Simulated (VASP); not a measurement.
# CaTi4P6O24 (R-3) in VASP: electric field gradients with r2SCAN

Aim: the electric field gradients of CaTi4P6O24 with r2SCAN.

All numbers are computed with VASP 6.6.1; they aren't measurements. Logs are shortened: lines on timing, memory, paths and dates and some standing lists are left out, and cuts for length are marked.

## (1) The cell of the first run

Symmetry: R-3, No. 148, trigonal system. The conventional cell has a = 8.562 Å, b = 8.562 Å, c = 22.101 Å, α = 90.00°, β = 90.00°, γ = 120.00°. Within 3.2 Å of Ca (site symmetry -3) lie 6 O at 2.43 Å. Within 2.6 Å of Ti (site symmetry 3) lie 6 O at 1.93 to 1.99 Å. Within 2.5 Å of Ti (site symmetry 3) lie 6 O at 1.88 to 2.05 Å. P (site symmetry 1) has 4 O at 1.53 to 1.55 Å within 2.0 Å. O (site symmetry 1) has 1 P at 1.54 Å and 1 Ti at 1.93 Å within 2.0 Å. Within 2.1 Å of O (site symmetry 1) lie 1 P at 1.55 Å and 1 Ti at 2.05 Å. O (site symmetry 1) has 1 P at 1.55 Å and 1 Ti at 1.88 Å within 2.1 Å. Within 2.0 Å of O (site symmetry 1) lie 1 P at 1.53 Å and 1 Ti at 1.99 Å.

## (2) Electric field gradients, r2SCAN

Input file POSCAR:

```
CaTi4P6O24
1.0
    4.2808932502      2.4715748704      7.3669722146
   -4.2808932502      2.4715748704      7.3669722146
    0.0000000000     -4.9431497408      7.3669722146
Ca Ti P O
1 4 6 24
Direct
    0.0000000000      0.0000000000      0.0000000000
    0.6399910000      0.6399910000      0.6399910000
    0.8515700000      0.8515700000      0.8515700000
    0.1484300000      0.1484300000      0.1484300000
    0.3600090000      0.3600090000      0.3600090000
    0.4600040000      0.7530540000      0.0299430000
    0.0299430000      0.4600040000      0.7530540000
    0.7530540000      0.0299430000      0.4600040000
    0.5399960000      0.2469460000      0.9700570000
    0.9700570000      0.5399960000      0.2469460000
    0.2469460000      0.9700570000      0.5399960000
    0.1973180000      0.4614360000      0.5632180000
    0.5632180000      0.1973180000      0.4614360000
    0.4614360000      0.5632180000      0.1973180000
    0.8026820000      0.5385640000      0.4367820000
    0.4367820000      0.8026820000      0.5385640000
    0.5385640000      0.4367820000      0.8026820000
    0.7348090000      0.0894580000      0.9175080000
    0.9175080000      0.7348090000      0.0894580000
    0.0894580000      0.9175080000      0.7348090000
    0.2651910000      0.9105420000      0.0824920000
    0.0824920000      0.2651910000      0.9105420000
    0.1965950000      0.0046360000      0.3786650000
    0.0046360000      0.3786650000      0.1965950000
    0.3786650000      0.1965950000      0.0046360000
    0.8034050000      0.9953640000      0.6213350000
    0.9953640000      0.6213350000      0.8034050000
    0.6213350000      0.8034050000      0.9953640000
    0.8487730000      0.4850430000      0.7457810000
    0.4850430000      0.7457810000      0.8487730000
    0.7457810000      0.8487730000      0.4850430000
    0.1512270000      0.5149570000      0.2542190000
    0.5149570000      0.2542190000      0.1512270000
    0.2542190000      0.1512270000      0.5149570000
    0.9105420000      0.0824920000      0.2651910000
```

Input file INCAR.step1:

```
SYSTEM = CaTi4P6O24
PREC = Accurate ; ENCUT = 520
ISMEAR = -1 ; SIGMA = 0.02
LREAL = Auto ; LASPH = .TRUE.
NELM = 100 ; NBANDS = 139
GGA = PE ; ALGO = Normal
EDIFF = 1E-4 ; LWAVE = .TRUE.
LCHARG = .FALSE.
```

Input file INCAR.step2:

```
SYSTEM = CaTi4P6O24
PREC = Accurate ; ENCUT = 520
EDIFF = 1E-8 ; ISMEAR = -1
SIGMA = 0.02 ; LREAL = Auto
LASPH = .TRUE. ; NELM = 100
ALGO = Normal ; ISIF = 2
LWAVE = .FALSE. ; LCHARG = .FALSE.
METAGGA = R2SCAN ; LMIXTAU = .TRUE.
LEFG = .TRUE. ; NBANDS = 139
ISTART = 1
```

Input file KPOINTS:

```
regular mesh
0
G
  3 3 3
  0 0 0
```

Potentials or basis: VASP PAW PBE potentials, release 64 (Ca_sv, Ti_sv, P, O).

The run is started by

```
> cat potpaw_PBE.64/Ca_sv/POTCAR potpaw_PBE.64/Ti_sv/POTCAR potpaw_PBE.64/P/POTCAR potpaw_PBE.64/O/POTCAR > POTCAR
> cp INCAR.step1 INCAR
> mpirun -np 1 vasp_std > vasp.out
> cp INCAR.step2 INCAR
> mpirun -np 1 vasp_std > vasp.out
```

OUTCAR:

```text
SYSTEM = CaTi4P6O24
   PREC = Accurate
   ENCUT = 520
   EDIFF = 1E-8
   ISMEAR = -1
   LREAL = Auto
   LASPH = .TRUE.
   NELM = 100
   ISIF = 2
   METAGGA = R2SCAN
   ISTART = 1

 ion  position               nearest neighbor table
   1  0.000  0.000  0.000-  18 2.43  21 2.43  19 2.43  22 2.43  20 2.43  35 2.43
   2  0.640  0.640  0.640-  16 1.93  15 1.93  17 1.93  29 1.99  30 1.99  31 1.99
   3  0.852  0.852  0.852-  27 1.88  26 1.88  28 1.88  18 2.05  19 2.05  20 2.05
   4  0.148  0.148  0.148-  24 1.88  23 1.88  25 1.88  21 2.05  22 2.05  35 2.05
   5  0.360  0.360  0.360-  13 1.93  12 1.93  14 1.93  32 1.99  33 1.99  34 1.99
   6  0.460  0.753  0.030-  30 1.53  14 1.54  28 1.55  21 1.55
   7  0.030  0.460  0.753-  29 1.53  12 1.54  27 1.55  22 1.55
   8  0.753  0.030  0.460-  31 1.53  13 1.54  26 1.55  35 1.55
   9  0.540  0.247  0.970-  33 1.53  17 1.54  25 1.55  18 1.55
  10  0.970  0.540  0.247-  32 1.53  15 1.54  24 1.55  19 1.55
  11  0.247  0.970  0.540-  34 1.53  16 1.54  23 1.55  20 1.55
  12  0.197  0.461  0.563-   7 1.54   5 1.93
  13  0.563  0.197  0.461-   8 1.54   5 1.93
  14  0.461  0.563  0.197-   6 1.54   5 1.93
  15  0.803  0.539  0.437-  10 1.54   2 1.93
  16  0.437  0.803  0.539-  11 1.54   2 1.93
  17  0.539  0.437  0.803-   9 1.54   2 1.93
[... 4 lines left out ...]
  22  0.082  0.265  0.911-   7 1.55   4 2.05   1 2.43
  23  0.197  0.005  0.379-  11 1.55   4 1.88
  24  0.005  0.379  0.197-  10 1.55   4 1.88
  25  0.379  0.197  0.005-   9 1.55   4 1.88
  26  0.803  0.995  0.621-   8 1.55   3 1.88
  27  0.995  0.621  0.803-   7 1.55   3 1.88
  28  0.621  0.803  0.995-   6 1.55   3 1.88
  29  0.849  0.485  0.746-   7 1.53   2 1.99
  30  0.485  0.746  0.849-   6 1.53   2 1.99
  31  0.746  0.849  0.485-   8 1.53   2 1.99
  32  0.151  0.515  0.254-  10 1.53   5 1.99
  33  0.515  0.254  0.151-   9 1.53   5 1.99
  34  0.254  0.151  0.515-  11 1.53   5 1.99
  35  0.911  0.082  0.265-   8 1.55   4 2.05   1 2.43

  LATTYP: Found a trigonal (rhomboedric) cell.
 ALAT       =     8.8716970739
 COS(alpha) =     0.5343223619

  Lattice vectors:

 A1 = (   4.2808932502,   2.4715748704,   7.3669722146)
 A2 = (  -4.2808932502,   2.4715748704,   7.3669722146)
 A3 = (   0.0000000000,  -4.9431497408,   7.3669722146)

Analysis of symmetry for initial positions (statically):
=====================================================================
 Subroutine PRICEL returns:
 Original cell was already a primitive cell.

 Routine SETGRP: Setting up the symmetry group for a
 trigonal (rhombohedral) supercell.

 Subroutine GETGRP returns: Found  6 space group operations
 (whereof  6 operations were pure point group operations)
 out of a pool of 12 trial point group operations.

The static configuration has the point symmetry S_6 .

Analysis of symmetry for dynamics (positions and initial velocities):
=====================================================================
 Subroutine PRICEL returns:
 Original cell was already a primitive cell.

 Routine SETGRP: Setting up the symmetry group for a
 trigonal (rhombohedral) supercell.

 Subroutine GETGRP returns: Found  6 space group operations
 (whereof  6 operations were pure point group operations)
 out of a pool of 12 trial point group operations.

The dynamic configuration has the point symmetry S_6 .

 Subroutine INISYM returns: Found  6 space group operations
 (whereof  6 operations are pure point group operations),
 and found     1 'primitive' translations

----------------------------------------------------------------------------------------

                                     Primitive cell

  volume of cell :     467.6796

  direct lattice vectors                    reciprocal lattice vectors
     4.280893250  2.471574870  7.366972215     0.116798054  0.067433388  0.045246992
    -4.280893250  2.471574870  7.366972215    -0.116798054  0.067433388  0.045246992
     0.000000000 -4.943149741  7.366972215     0.000000000 -0.134866776  0.045246992

  length of vectors
     8.871697074  8.871697074  8.871697074     0.142254481  0.142254481  0.142254481
[... 135 lines left out ...]
   ISYM   =      2    0-nonsym 1-usesym 2-fastsym
   POTIM  = 0.5000    time-step for ionic-motion
   TEBEG  =    0.0;   TEEND  =   0.0 temperature during run
   PSTRESS=    0.0 pullay stress
   NELECT =     232.0000    total number of electrons
   NUPDOWN=      -1.0000    fix difference up-down
   EMIN   =  10.00;   EMAX   =-10.00  energy-range for DOS
   EFERMI =   0.00;   METHOD = LEGACY
   ISMEAR =    -1;   SIGMA  =   0.02  broadening in eV -4-tet -1-fermi 0-gaus
   EFERMI_NEDOS =   21; number of points for ismear=-14 and -15
   IALGO  =     38    algorithm
   IMIX   =      4    mixing-type and parameters
     AMIX     =   0.40;   BMIX     =  1.00
     AMIX_MAG =   1.60;   BMIX_MAG =  1.00
  volume/ion in A,a.u.               =      13.36        90.17
  Fermi-wavevector in a.u.,A,eV,Ry     =   1.295949  2.448989 22.850775  1.679485
  Thomas-Fermi vector in A             =   2.427437
   LORBIT       =      0    0 simple, 1 ext, 2 COOP (PROOUT), +10 PAW based schemes
   METAGGA = R2SCAN    functional components
   LHFCALC =     F    Hartree Fock is set to
   AEXX    =    0.0000 exact exchange contribution
   IVDW    =     0    specifies the selected vdW correction
   LEPSILON=     F    determine dielectric tensor
   LRPA    =     F    only Hartree local field effects (RPA)
 non-spin polarized calculation
  energy-cutoff  :      520.00
  volume of cell :      467.68
 maximum number of plane-waves:     12620
 NGX is ok and might be reduce to    70
   NGX = 33   NGY = 33   NGZ = 33

 number of electron     231.9999975 magnetization

 Free energy of the ion-electron system (eV)
  ---------------------------------------------------
  ext. energy  EPLUGINS =         0.00000000
  ---------------------------------------------------
  free energy    TOTEN  =      -356.51236543 eV

  energy without entropy =     -356.51236543  energy(sigma->0) =     -356.51236543

 E-fermi :   1.3080     XC(G=0):  -9.7707

 val. band max:        0.6470160673   @ k =   0.0000   0.0000   0.0000
 cond. band min:       3.7988157716   @ k =   0.3333   0.3333   0.3333
 fundamental gap:      3.1517997042
 Fermi energy:         1.3079597176

 k-point     1 :       0.0000    0.0000    0.0000
  band No.  band energies     occupation
      1     -58.6433      2.00000
      2     -58.6433      2.00000
      3     -58.4327      2.00000
      4     -58.4327      2.00000
      5     -39.3338      2.00000
      6     -33.8300      2.00000
[... 775 lines left out ...]
    127       4.3862      0.00000
    128       4.4261      0.00000
 [bands above 128 left out]

------------------------ aborting loop because EDIFF is reached ----------------------------------------

  FORCE on cell =-STRESS in cart. coord.  units (eV):
  Direction    XX          YY          ZZ          XY          YZ          ZX
  --------------------------------------------------------------------------------------
  -------------------------------------------------------------------------------------
  Total      -15.5659580    -15.5659580    -15.4562983     -0.0000959     -0.0000000     -0.0000000
  in kB      -53.3258744    -53.3258744    -52.9502021     -0.0003285     -0.0000000     -0.0000000
  external PRESSURE =     -53.2006503 kB  Pullay stress =       0.0000000 kB

 VOLUME and BASIS-vectors are now :
 -----------------------------------------------------------------------------
  energy-cutoff  :      520.00
  volume of cell :      467.68
      direct lattice vectors                 reciprocal lattice vectors
     4.280893250  2.471574870  7.366972215     0.116798054  0.067433388  0.045246992
    -4.280893250  2.471574870  7.366972215    -0.116798054  0.067433388  0.045246992
     0.000000000 -4.943149741  7.366972215     0.000000000 -0.134866776  0.045246992

 POSITION                                       TOTAL-FORCE (eV/Angst)
 -----------------------------------------------------------------------------------
      0.00000      0.00000      0.00000        -0.000000      0.000000     -0.000000
      0.00000      0.00000     14.14439        -0.000000      0.000000      0.023395
      0.00000      0.00000     18.82048        -0.000000      0.000000      0.015541
      0.00000      0.00000      3.28044        -0.000000      0.000000     -0.015541
      0.00000      0.00000      7.95653        -0.000000      0.000000     -0.023395
     -1.25452      2.85015      9.15715         0.025036     -0.039044      0.023863
[... 27 lines left out ...]
      0.44090     -1.54342      6.78058         0.254475     -0.127717     -0.396871
      3.54479      1.14348      9.26931        -0.097988     -0.465963      0.063146
 -----------------------------------------------------------------------------------
    total drift:                                0.000000     -0.000000      0.000000

  FREE ENERGIE OF THE ION-ELECTRON SYSTEM (eV)
  ---------------------------------------------------
  free  energy   TOTEN  =      -356.5123654251 eV

  energy  without entropy=     -356.5123654251  energy(sigma->0) =     -356.51236543

 Electric field gradients (V/A^2)
---------------------------------------------------------------------
 ion       V_xx      V_yy      V_zz      V_xy      V_xz      V_yz
---------------------------------------------------------------------
   1      26.092    26.092   -52.184    -0.000     0.000     0.000
   2      -5.527    -5.527    11.055     0.000     0.000    -0.000
   3       1.419     1.419    -2.837    -0.000    -0.000     0.000
   4       1.419     1.419    -2.837    -0.000    -0.000     0.000
   5      -5.527    -5.527    11.055     0.000     0.000    -0.000
   6       2.482    -7.723     5.240     2.993     5.062     6.258
[... 27 lines left out ...]
  34     -21.984   -12.205    34.190   -30.567   -55.188    46.843
  35     -48.657    75.786   -27.129    49.856    11.837    14.367
---------------------------------------------------------------------

 Electric field gradients after diagonalization (V/A^2)
 (convention: |V_zz| > |V_xx| > |V_yy|)
----------------------------------------------------------------------
 ion       V_xx      V_yy      V_zz     asymmetry (V_yy - V_xx)/ V_zz
----------------------------------------------------------------------
   1      26.092    26.092   -52.184       0.000
   2      -5.527    -5.527    11.055       0.000
   3       1.419     1.419    -2.837       0.000
   4       1.419     1.419    -2.837       0.000
   5      -5.527    -5.527    11.055       0.000
   6     -10.321    -1.201    11.523       0.791
[... 27 lines left out ...]
  34     -55.955   -40.774    96.729       0.157
  35     -67.242   -28.545    95.786       0.404
----------------------------------------------------------------------

           NMR quadrupolar parameters

 Cq : quadrupolar parameter    Cq=e*Q*V_zz/h
 eta: asymmetry parameters     (V_yy - V_xx)/ V_zz
 Q  : nuclear electric quadrupole moment in mb (millibarn)
----------------------------------------------------------------------
 ion       Cq(MHz)       eta       Q (mb)
----------------------------------------------------------------------
   1      -0.126       0.000       1.000
   2       0.027       0.000       1.000
   3      -0.007       0.000       1.000
   4      -0.007       0.000       1.000
   5       0.027       0.000       1.000
   6       0.028       0.791       1.000
[... 27 lines left out ...]
  34       0.234       0.157       1.000
  35       0.232       0.404       1.000
----------------------------------------------------------------------
```

Wall time 73 min (1 thread of AMD EPYC 7R43 (Zen 3), shared host); peak memory 0.88 GiB.

Results:

| Quantity | Value |
| --- | --- |
| Free energy | -356.5124 eV |
| Pressure | -5.3 GPa |
| Largest force | 0.522 eV/Å |
| Band gap on the k mesh | 3.15 eV, indirect (least direct gap 3.16 eV) |

Forces on the atoms (eV/Å):
```
Ca   0.000  0.000  0.000
Ti   0.000  0.000  0.023
Ti   0.000  0.000  0.016
Ti   0.000  0.000 -0.016
Ti   0.000  0.000 -0.023
P    0.025 -0.039  0.024
P    0.021  0.041  0.024
P   -0.046 -0.002  0.024
P   -0.025  0.039 -0.024
P   -0.021 -0.041 -0.024
P    0.046  0.002 -0.024
O   -0.209 -0.474 -0.064
O    0.515  0.056 -0.064
O   -0.306  0.418 -0.064
O    0.209  0.474  0.064
O   -0.515 -0.056  0.064
O    0.306 -0.418  0.064
O   -0.453 -0.148 -0.063
O    0.355 -0.318 -0.063
O    0.098  0.466 -0.063
O    0.453  0.148  0.063
O   -0.355  0.318  0.063
O    0.041 -0.176  0.428
O   -0.173  0.052  0.428
O    0.132  0.124  0.428
O   -0.041  0.176 -0.428
O    0.173 -0.052 -0.428
O   -0.132 -0.124 -0.428
O    0.238  0.157  0.397
O    0.017 -0.284  0.397
O   -0.254  0.128  0.397
O   -0.238 -0.157 -0.397
O   -0.017  0.284 -0.397
O    0.254 -0.128 -0.397
O   -0.098 -0.466  0.063
```

Levels at points of the mesh, in eV from the valence-band top:
```csv
k point,band 112,band 113,band 114,band 115,band 116,band 117,band 118,band 119,band 120,band 121
"(0.00, 0.00, 0.00)",-0.40,-0.26,-0.06,-0.06,0.00,3.20,3.23,3.23,3.25,3.32
```

Electric field gradients, principal values (V/Å²):
```tsv
atom	least	middle	greatest (by size)
1 Ca	26.092	26.092	-52.184
2 Ti	-5.527	-5.527	11.055
3 Ti	1.419	1.419	-2.837
4 Ti	1.419	1.419	-2.837
5 Ti	-5.527	-5.527	11.055
6 P	-1.201	-10.321	11.523
7 P	-1.201	-10.321	11.523
8 P	-1.201	-10.321	11.523
9 P	-1.201	-10.321	11.523
10 P	-1.201	-10.321	11.523
11 P	-1.201	-10.321	11.523
12 O	-42.541	-53.068	95.609
13 O	-42.541	-53.068	95.609
14 O	-42.541	-53.068	95.609
15 O	-42.541	-53.068	95.609
16 O	-42.541	-53.068	95.609
17 O	-42.541	-53.068	95.609
18 O	-28.545	-67.242	95.786
19 O	-28.545	-67.242	95.786
20 O	-28.545	-67.242	95.786
21 O	-28.545	-67.242	95.786
22 O	-28.545	-67.242	95.786
23 O	-44.726	-51.269	95.995
24 O	-44.726	-51.269	95.995
25 O	-44.726	-51.269	95.995
26 O	-44.726	-51.269	95.995
27 O	-44.726	-51.269	95.995
28 O	-44.726	-51.269	95.995
29 O	-40.774	-55.955	96.729
30 O	-40.774	-55.955	96.729
31 O	-40.774	-55.955	96.729
32 O	-40.774	-55.955	96.729
33 O	-40.774	-55.955	96.729
34 O	-40.774	-55.955	96.729
35 O	-28.545	-67.242	95.786
```

Caveat: without QUAD_EFG the Cq values of the log hold for a quadrupole moment of 1 mb, not for the nuclei; the PAW data sets were made with another functional, which shifts forces and pressure a little.
